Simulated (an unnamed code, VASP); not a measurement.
# SiO2 in two plane-wave programs, part 2 of 2

One calculation is typed for both programs; each brings its own data sets and cutoff. How far apart do they land?

VASP 6.6.1 and the unnamed code.

So far: Set-up; VASP: single point, PBEsol.

### Step 3. The unnamed code: single point, PBEsol

Level of this step: the unnamed code beside VASP: Kohn-Sham DFT, plane waves, PBEsol (unnamed code).

The unnamed code runs on its default PAW (the set named soft_2) files.

The same cell, functional, mesh and smearing now go to the unnamed code, which takes its cutoff from its data sets.

The input, input.yaml:

```yaml
crystal:
  lattice:
    - [9.695683966, 0.0, 0.0]
    - [-4.8478419832, 8.3967086218, 0.0]
    - [0.0, 0.0, 10.6757805244]
  atoms:
    - { symbol: Si, position: [0.2349076362, 0.0, 0.3333333334] }
    - { symbol: Si, position: [0.2349076362, 0.0, 0.8333333334] }
    - { symbol: Si, position: [0.2349076362, 0.5, 0.3333333334] }
    - { symbol: Si, position: [0.2349076362, 0.5, 0.8333333334] }
    - { symbol: Si, position: [0.7349076363, 0.0, 0.3333333334] }
    - { symbol: Si, position: [0.7349076363, 0.0, 0.8333333334] }
    - { symbol: Si, position: [0.7349076362, 0.5, 0.3333333334] }
    - { symbol: Si, position: [0.7349076362, 0.5, 0.8333333334] }
    - { symbol: Si, position: [0.2650923638, 0.2650923638, 0.0] }
    - { symbol: Si, position: [0.2650923638, 0.2650923638, 0.5] }
    - { symbol: Si, position: [0.2650923638, 0.7650923638, 0.0] }
    - { symbol: Si, position: [0.2650923638, 0.7650923638, 0.5] }
    - { symbol: Si, position: [0.7650923638, 0.2650923638, 0.0] }
    - { symbol: Si, position: [0.7650923638, 0.2650923638, 0.5] }
    - { symbol: Si, position: [0.7650923638, 0.7650923638, 0.0] }
    - { symbol: Si, position: [0.7650923638, 0.7650923638, 0.5] }
    - { symbol: Si, position: [0.0, 0.2349076363, 0.1666666666] }
    - { symbol: Si, position: [0.0, 0.2349076363, 0.6666666666] }
    - { symbol: Si, position: [0.0, 0.7349076362, 0.1666666666] }
    - { symbol: Si, position: [0.0, 0.7349076362, 0.6666666666] }
    - { symbol: Si, position: [0.5, 0.2349076363, 0.1666666666] }
    - { symbol: Si, position: [0.5, 0.2349076363, 0.6666666666] }
    - { symbol: Si, position: [0.5, 0.7349076362, 0.1666666666] }
    - { symbol: Si, position: [0.5, 0.7349076362, 0.6666666666] }
    - { symbol: O, position: [0.3659522304, 0.0722798524, 0.2256736172] }
    - { symbol: O, position: [0.3659522304, 0.0722798524, 0.7256736172] }
    - { symbol: O, position: [0.3659522304, 0.5722798524, 0.2256736172] }
    - { symbol: O, position: [0.3659522304, 0.5722798524, 0.7256736172] }
    - { symbol: O, position: [0.8659522304, 0.0722798524, 0.2256736172] }
    - { symbol: O, position: [0.8659522304, 0.0722798524, 0.7256736172] }
    - { symbol: O, position: [0.8659522304, 0.5722798524, 0.2256736172] }
    - { symbol: O, position: [0.8659522304, 0.5722798524, 0.7256736172] }
    - { symbol: O, position: [0.4277201476, 0.293672378, 0.0590069505] }
    - { symbol: O, position: [0.4277201476, 0.293672378, 0.5590069505] }
    - { symbol: O, position: [0.4277201476, 0.793672378, 0.0590069505] }
    - { symbol: O, position: [0.4277201476, 0.793672378, 0.5590069505] }
    - { symbol: O, position: [0.9277201476, 0.293672378, 0.0590069505] }
    - { symbol: O, position: [0.9277201476, 0.293672378, 0.5590069505] }
    - { symbol: O, position: [0.9277201476, 0.793672378, 0.0590069505] }
    - { symbol: O, position: [0.9277201476, 0.793672378, 0.5590069505] }
    - { symbol: O, position: [0.206327622, 0.1340477696, 0.3923402838] }
    - { symbol: O, position: [0.206327622, 0.1340477696, 0.8923402838] }
    - { symbol: O, position: [0.206327622, 0.6340477696, 0.3923402838] }
    - { symbol: O, position: [0.206327622, 0.6340477696, 0.8923402838] }
    - { symbol: O, position: [0.706327622, 0.1340477696, 0.3923402838] }
    - { symbol: O, position: [0.706327622, 0.1340477696, 0.8923402838] }
    - { symbol: O, position: [0.706327622, 0.6340477696, 0.3923402838] }
    - { symbol: O, position: [0.706327622, 0.6340477696, 0.8923402838] }
    - { symbol: O, position: [0.1340477696, 0.206327622, 0.1076597162] }
    - { symbol: O, position: [0.1340477696, 0.206327622, 0.6076597162] }
    - { symbol: O, position: [0.1340477696, 0.706327622, 0.1076597162] }
    - { symbol: O, position: [0.1340477696, 0.706327622, 0.6076597162] }
    - { symbol: O, position: [0.6340477696, 0.206327622, 0.1076597162] }
    - { symbol: O, position: [0.6340477696, 0.206327622, 0.6076597162] }
    - { symbol: O, position: [0.6340477696, 0.706327622, 0.1076597162] }
    - { symbol: O, position: [0.6340477696, 0.706327622, 0.6076597162] }
    - { symbol: O, position: [0.293672378, 0.4277201476, 0.4409930495] }
    - { symbol: O, position: [0.293672378, 0.4277201476, 0.9409930495] }
    - { symbol: O, position: [0.293672378, 0.9277201476, 0.4409930495] }
    - { symbol: O, position: [0.293672378, 0.9277201476, 0.9409930495] }
    - { symbol: O, position: [0.793672378, 0.4277201476, 0.4409930495] }
    - { symbol: O, position: [0.793672378, 0.4277201476, 0.9409930495] }
    - { symbol: O, position: [0.793672378, 0.9277201476, 0.4409930495] }
    - { symbol: O, position: [0.793672378, 0.9277201476, 0.9409930495] }
    - { symbol: O, position: [0.0722798524, 0.3659522304, 0.2743263828] }
    - { symbol: O, position: [0.0722798524, 0.3659522304, 0.7743263828] }
    - { symbol: O, position: [0.0722798524, 0.8659522304, 0.2743263828] }
    - { symbol: O, position: [0.0722798524, 0.8659522304, 0.7743263828] }
    - { symbol: O, position: [0.5722798524, 0.3659522304, 0.2743263828] }
    - { symbol: O, position: [0.5722798524, 0.3659522304, 0.7743263828] }
    - { symbol: O, position: [0.5722798524, 0.8659522304, 0.2743263828] }
    - { symbol: O, position: [0.5722798524, 0.8659522304, 0.7743263828] }
hamiltonian:
  xc: pbesol
  pseudopotentials: { kind: paw }
kpoints:
  mp_grid: { grid: [2, 2, 1] }
scf:
  occupations: { method: gaussian, width: 0.05 }
  n_extra_bands: 22
output:
  forces: true
  stress: true
  eigenvalues: true
  write_density: true
  write_potential: true
  elf: true
  volumetric_format: npy
```

Run with:

```sh
$ dft run input.yaml --threads 16 --pin off --max-ram 36864MiB --backend cpu --events-out ev --progress --plain --runs-dir out
```

Numbers of over 12 decimals in the logs are rounded to 6 here.

The program printed:

```text
scf.n_extra_bands = 22 over 192 filled bands (N_el = 384.0): the run solves 214 bands
Engine: dft, x86_64-unknown-linux-gnu
Pseudopotentials: kind: paw
Pseudopotential: Si, paw, valence charge 4, recommended cutoff 420 eV (normal), Si.paw
Pseudopotential: O, paw, valence charge 6, recommended cutoff 420 eV (normal), O.paw
Functional definition: PBEsol
  exchange = pbesol_x
  correlation = pbesol_c
Crystal: 72 atoms, lattice volume = 869.135 Å³
Basis set: ecut = 420 eV, 16943 PW (Γ), exchange–correlation on 144×144×144 points (8 copies of the dense FFT grid, shifted against one another)
Bands: 214, of which v1, the nominal top of the filled ones, is band 192 counted from 1 (191 counted from 0)
Symmetry: 48 space group operations
Space group: P3221 (ITA 154), of the structure as read, at distance tolerance 9.5e-5 Å
k-points: 2 of 4
Non-local potential: Si, projectors of the file, l = 0: 2, l = 1: 2, l = 2: 2
Non-local potential: O, projectors of the file, l = 0: 2, l = 1: 2, l = 2: 1
PAW form: soft (Blöchl's): semilocal exchange-correlation on the pseudo side does not see the compensation charge
PAW frozen core: Si, regenerated for the run's functional, and the local potential with it (the file was generated under x = pbe(κ = 0.804, μ = 0.219515), c = pbe(β = 0.066725))
PAW frozen core: O, regenerated for the run's functional, and the local potential with it (the file was generated under x = pbe(κ = 0.804, μ = 0.219515), c = pbe(β = 0.066725))
PAW one-centre angular grid: Si, 110 points (default); XC on 64 Gauss nodes
PAW one-centre angular grid: O, 110 points (default); XC on 64 Gauss nodes
Initial density: superposition of atomic densities (neutral atoms: chi_scale 0, normalization atom), corrected by the library's trained network
Initial wavefunctions: pseudopotential atomic-orbital guess
Functional: x = pbesol(κ = 0.804, μ = 0.123457), c = pbesol(β = 0.046)
SCF iter   1: F=—  HF=-41917.118836 eV  |F-HF|=—  |Δ(HF+E_count)|=         —  Δρ=1.21e-2  dr2=9.60e-1  ethr=1.77e-3  ⟨swp⟩=7.5  Hψ=2245  notcnv=0  defer=2
preconditioner: auto → Resta (q_TF=auto, 2.381 Å⁻¹)  ε∞=3.4  [insulator: Δε(μ)=6.038 eV  Ē_g=15.791 eV  σ=0.050 eV  W_gap=1.00  n_scr=212 (ndim 8)  ℏωp=24.7 eV  f_vac=0.101  D(μ)=0.00/eV (n_scr^D=0)  ε∞_Penn≈3.4]
SCF iter   2: F=—  HF=-41916.834169 eV  |F-HF|=—  |Δ(HF+E_count)|=   2.85e-1  Δρ=1.53e-3  dr2=9.25e-3  ethr=2.50e-4  ⟨swp⟩=2.5  Hψ=817  notcnv=0  defer=30
SCF iter   3: F=—  HF=-41916.838032 eV  |F-HF|=—  |Δ(HF+E_count)|=   3.86e-3  Δρ=8.22e-4  dr2=3.50e-3  ethr=2.41e-6  ⟨swp⟩=3.0  Hψ=820  notcnv=0  defer=30
SCF iter   4: F=—  HF=-41916.839982 eV  |F-HF|=—  |Δ(HF+E_count)|=   1.95e-3  Δρ=8.31e-5  dr2=7.71e-5  ethr=9.11e-7  ⟨swp⟩=3.0  Hψ=820  notcnv=0  defer=30
SCF iter   5: F=—  HF=-41916.840584 eV  |F-HF|=—  |Δ(HF+E_count)|=   6.02e-4  Δρ=2.06e-5  dr2=3.97e-6  ethr=2.01e-8  ⟨swp⟩=2.0  Hψ=782  notcnv=0  defer=30
SCF iter   6: F=—  HF=-41916.840594 eV  |F-HF|=—  |Δ(HF+E_count)|=   1.03e-5  Δρ=5.99e-6  dr2=2.71e-7  ethr=1.03e-9  ⟨swp⟩=2.0  Hψ=782  notcnv=0  defer=30
SCF iter   7: F=-41916.840595 eV  HF=-41916.840595 eV  |F-HF|=5.16e-9  |Δ(HF+E_count)|=   4.11e-7  Δρ=8.32e-7  dr2=4.85e-9  ethr=2.60e-11  ⟨swp⟩=17.5  Hψ=3733  notcnv=0
SCF 1 converged in 7 iterations: F = -41916.840595 eV  dr2 = 4.85e-9
  greatest PAW one-centre occupation: 0.864 electrons in one spin orbital (limit 2), on the O atom at site 71 (counted from 0), in its partial waves of l = 0
SCF converged after 7 iterations
Free energy (F): -41916.840595 eV
Harris-Foulkes:  -41916.840595 eV  (|F-HF|=5.16e-9)
Internal energy: -41916.840595 eV  (E = F + TS)
E sigma→0 (E₀):  -41916.840595 eV
Fermi energy:    5.869575 eV
--- Per-component energies (eV) ---
  E_band       = -1564.354869
  E_kinetic    = 9711.692421
  E_local      = -23282.962362  (includes V_loc(G=0)·N_el)
  E_nonlocal   = 2933.343153
  E_hartree    = 8303.146517
  E_xc         = -4861.584926
  E_vxc        = -5678.765361  (∫ρ·V_xc dr)
  E_paw        = -19357.592401  (= ΣΔE_a)
  E_vpaw       = -1854.086985  (= ΣTr[D̂ρ^β])
  E_aug_tail   = 0.125653  (compensation charges beyond the density's cutoff)
  E_ewald      = -15365.459924
  E_core_change = 2.451275  (= ΣΔE_core)
  E_smearing   = -0.000000  (= −TS)
  E_closure    = -0.000000  (closes the sum)
  Σ components = -41916.840595   (vs F -41916.840595, Δ=0.00e0)
--- Forces (eV/Å), atoms counted from 1 ---
  atom   1  Si    -0.00948621    -0.00000000    -0.00000000
  atom   2  Si    -0.00948621    -0.00000000    -0.00000000
  atom   3  Si    -0.00948621    -0.00000000    -0.00000000
  atom   4  Si    -0.00948621    -0.00000000    -0.00000000
  atom   5  Si    -0.00948621    -0.00000000    -0.00000000
  atom   6  Si    -0.00948621    -0.00000000    -0.00000000
  atom   7  Si    -0.00948621    -0.00000000    -0.00000000
  atom   8  Si    -0.00948621    -0.00000000    -0.00000000
  atom   9  Si     0.00474311     0.00821530     0.00000000
  atom  10  Si     0.00474311     0.00821530     0.00000000
  atom  11  Si     0.00474311     0.00821530     0.00000000
  atom  12  Si     0.00474311     0.00821530     0.00000000
  atom  13  Si     0.00474311     0.00821530     0.00000000
  atom  14  Si     0.00474311     0.00821530     0.00000000
  atom  15  Si     0.00474311     0.00821530     0.00000000
  atom  16  Si     0.00474311     0.00821530     0.00000000
  atom  17  Si     0.00474311    -0.00821530    -0.00000000
  atom  18  Si     0.00474311    -0.00821530    -0.00000000
  atom  19  Si     0.00474311    -0.00821530    -0.00000000
  atom  20  Si     0.00474311    -0.00821530    -0.00000000
  atom  21  Si     0.00474311    -0.00821530     0.00000000
  atom  22  Si     0.00474311    -0.00821530     0.00000000
  atom  23  Si     0.00474311    -0.00821530     0.00000000
  atom  24  Si     0.00474311    -0.00821530     0.00000000
[...]
atom  65  O     -0.60673980    -0.06063726     0.31838650
  atom  66  O     -0.60673980    -0.06063726     0.31838650
  atom  67  O     -0.60673980    -0.06063726     0.31838650
  atom  68  O     -0.60673980    -0.06063726     0.31838650
  atom  69  O     -0.60673980    -0.06063726     0.31838650
  atom  70  O     -0.60673980    -0.06063726     0.31838650
  atom  71  O     -0.60673980    -0.06063726     0.31838650
  atom  72  O     -0.60673980    -0.06063726     0.31838650
  max |Σ_I F_I| component: 5.55e-16 eV/Å
--- Stress (GPa, compression-positive) ---
       12.245677      -0.000000      -0.000000
       -0.000000      12.245677       0.000000
       -0.000000       0.000000      12.293427
  P = ⅓ Tr σ = 12.2616 GPa (122.616 kbar)
--- Band table (eV) ---
  k-point 0: bands = [... 188 lower, 2.7309, 2.7834, 2.7834, 2.7834, 8.9443, 10.9312, 10.9312, 11.2515, ... 18 higher]
  k-point 1: bands = [... 188 lower, 2.6676, 2.6676, 2.7941, 2.7941, 9.8447, 9.8447, 11.0911, 11.0911, ... 18 higher]
```

Elapsed: 6 s, on 16 threads of AMD EPYC 7R43, shared host; peak memory 2.3 GiB.

The run ends at a pressure of 12.26 GPa, with forces up to 0.69 eV/Å.

### Step 4. Side by side

Known differences besides the PAW data sets themselves: the cutoff is 420 eV in the unnamed code and 400 eV in VASP (PREC = Normal, projectors in real space); the unnamed code makes its cores anew for this functional, VASP keeps those of its PBE data sets; VASP leaves aspherical gradient terms in its spheres out (LASPH is not set), the unnamed code keeps them. Total energies have different zeros and are not compared.

The two programs side by side:

```tsv
quantity	unnamed code	VASP	difference
pressure (GPa)	12.26	7.86	+4.40
gap on the k mesh (eV)	6.150	6.155	-0.004
```

Forces on 10 of the 72 atoms, picked by the larger force of the two programs (eV/Å; atoms numbered as in POSCAR):

```tsv
atom	unnamed code x, y, z	VASP x, y, z
O41	-0.607, 0.061, -0.318	-0.628, 0.068, -0.326
O42	-0.607, 0.061, -0.318	-0.628, 0.068, -0.326
O43	-0.607, 0.061, -0.318	-0.628, 0.068, -0.326
O44	-0.607, 0.061, -0.318	-0.628, 0.068, -0.326
O45	-0.607, 0.061, -0.318	-0.628, 0.068, -0.326
O46	-0.607, 0.061, -0.318	-0.628, 0.068, -0.326
O47	-0.607, 0.061, -0.318	-0.628, 0.068, -0.326
O48	-0.607, 0.061, -0.318	-0.628, 0.068, -0.326
O71	-0.607, -0.061, 0.318	-0.628, -0.068, 0.326
O72	-0.607, -0.061, 0.318	-0.628, -0.068, 0.326
```

The forces differ by 12 meV/Å r.m.s., which is 3.6 % of the r.m.s. force of 0.34 eV/Å (both taken over all components). The unnamed code's pressure holds a Pulay correction of 0.67 GPa; VASP's holds none.

### Step 5. Further runs

The difference is large enough to ask for its cause, so further runs change the set-up of one program at a time, as the table lists.

```tsv
run	difference in pressure (GPa)
as above	4.4
cores kept as stored, as VASP does, whose cores stay as stored	4.6
The unnamed code's larger PAW set (cutoff 900 eV)	4.3
norm-conserving potentials (cutoff 1143 eV)	3.4
```

Wall times of the further runs, in the table's order: the unnamed code 4.2 s, the unnamed code 16 s and the unnamed code 15 s, on 16 threads of AMD EPYC 7R43 (Zen 3), shared host.

### Step 6. Outcome

| Quantity | Value |
| --- | --- |
| difference in pressure (single point, PBEsol) | 4.4 GPa |
| r.m.s. force difference (single point, PBEsol) | 3.6 % of the r.m.s. force |

**Reading.** The difference in pressure is 4.4 GPa (single point, PBEsol), beyond the 1 GPa picked in this series as the mark of a large difference. For single point, PBEsol: no further run halves the difference in pressure; only the unnamed code's side was varied, and the unnamed code's runs with other potentials lie closer to each other than to VASP, which for this quantity points to VASP's side; this was not tested here. Differences of this kind measure data sets and numerical settings, not the functional's error against experiment.

[Lines on the potential files, build, host, timing and source positions are cut from VASP's logs without a mark.]

[Logs are printed without paths, hosts, clocks, repeated set-up lines and the standing remarks that a program may print on its own settings, such as how far it seeks lower states.]

[Hosts, paths, dates, database ids (printed as entryN), source tags and the programs' standing remarks are cut or masked in the printed files.]
